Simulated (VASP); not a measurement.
Input:

```
Cr
1.0
    2.85732     0.00000     0.00000
    0.00000     2.85732     0.00000
    0.00000     0.00000     2.85732
Cr
2
Cartesian
  0.00000   0.00000   0.00000
  1.42866   1.42866   1.42866
```
Starting moments (μB, in the order of the record's atoms Cr Cr): 1.0 -1.0.

Level of theory: PBE GGA, VASP's PBE PAW potentials (set 64) (plane waves; VASP). Numerical set-up: 530 eV cut-off, 11×11×11 Γ-centred mesh, first-order Methfessel-Paxton smearing of 0.10 eV, potentials Cr_pv.

Finite-difference elastic constants of metals are sensitive to mesh and smearing; shear constants can be off by tens of GPa.

Question: Give the elastic stiffness tensor with the ions relaxed (GPa, in the frame of the cell).

Answer: 
```tsv
	xx	yy	zz	yz	xz	xy
xx	469	63.8	63.8	0.0	0.0	0.0
yy	63.8	469	63.8	0.0	0.0	0.0
zz	63.8	63.8	469	0.0	0.0	0.0
yz	0.0	0.0	0.0	111	0.0	0.0
xz	0.0	0.0	0.0	0.0	111	0.0
xy	0.0	0.0	0.0	0.0	0.0	111
```

Question: Estimate the Hill bulk modulus, Hill shear modulus, Young's modulus, Poisson's ratio.

Answer: 
The Hill bulk modulus is 199 GPa, the Hill shear modulus is 141 GPa and the Young's modulus is 343 GPa. The Poisson's ratio is 0.213.

Measured: C11 394 GPa at 4 K (computed value off by +19.0 %), C12 88.0 GPa at 4 K (computed value off by -27.5 %), C44 104 GPa at 4 K (computed value off by +6.5 %), as given by Baptiste Bienvenu et al., Acta Materialia (2020), arXiv:2105.09651. The calculation is for a static lattice with simple commensurate antiferromagnetic order, while real Cr at 4 K has an incommensurate spin-density wave and zero-point motion. Thermal effects are negligible at 4 K.

The compound is Cr in the bcc, AFM order structure. It was relaxed first, but a pressure of 1.6 GPa remains in this cell, so the constants are not quite those at zero pressure.
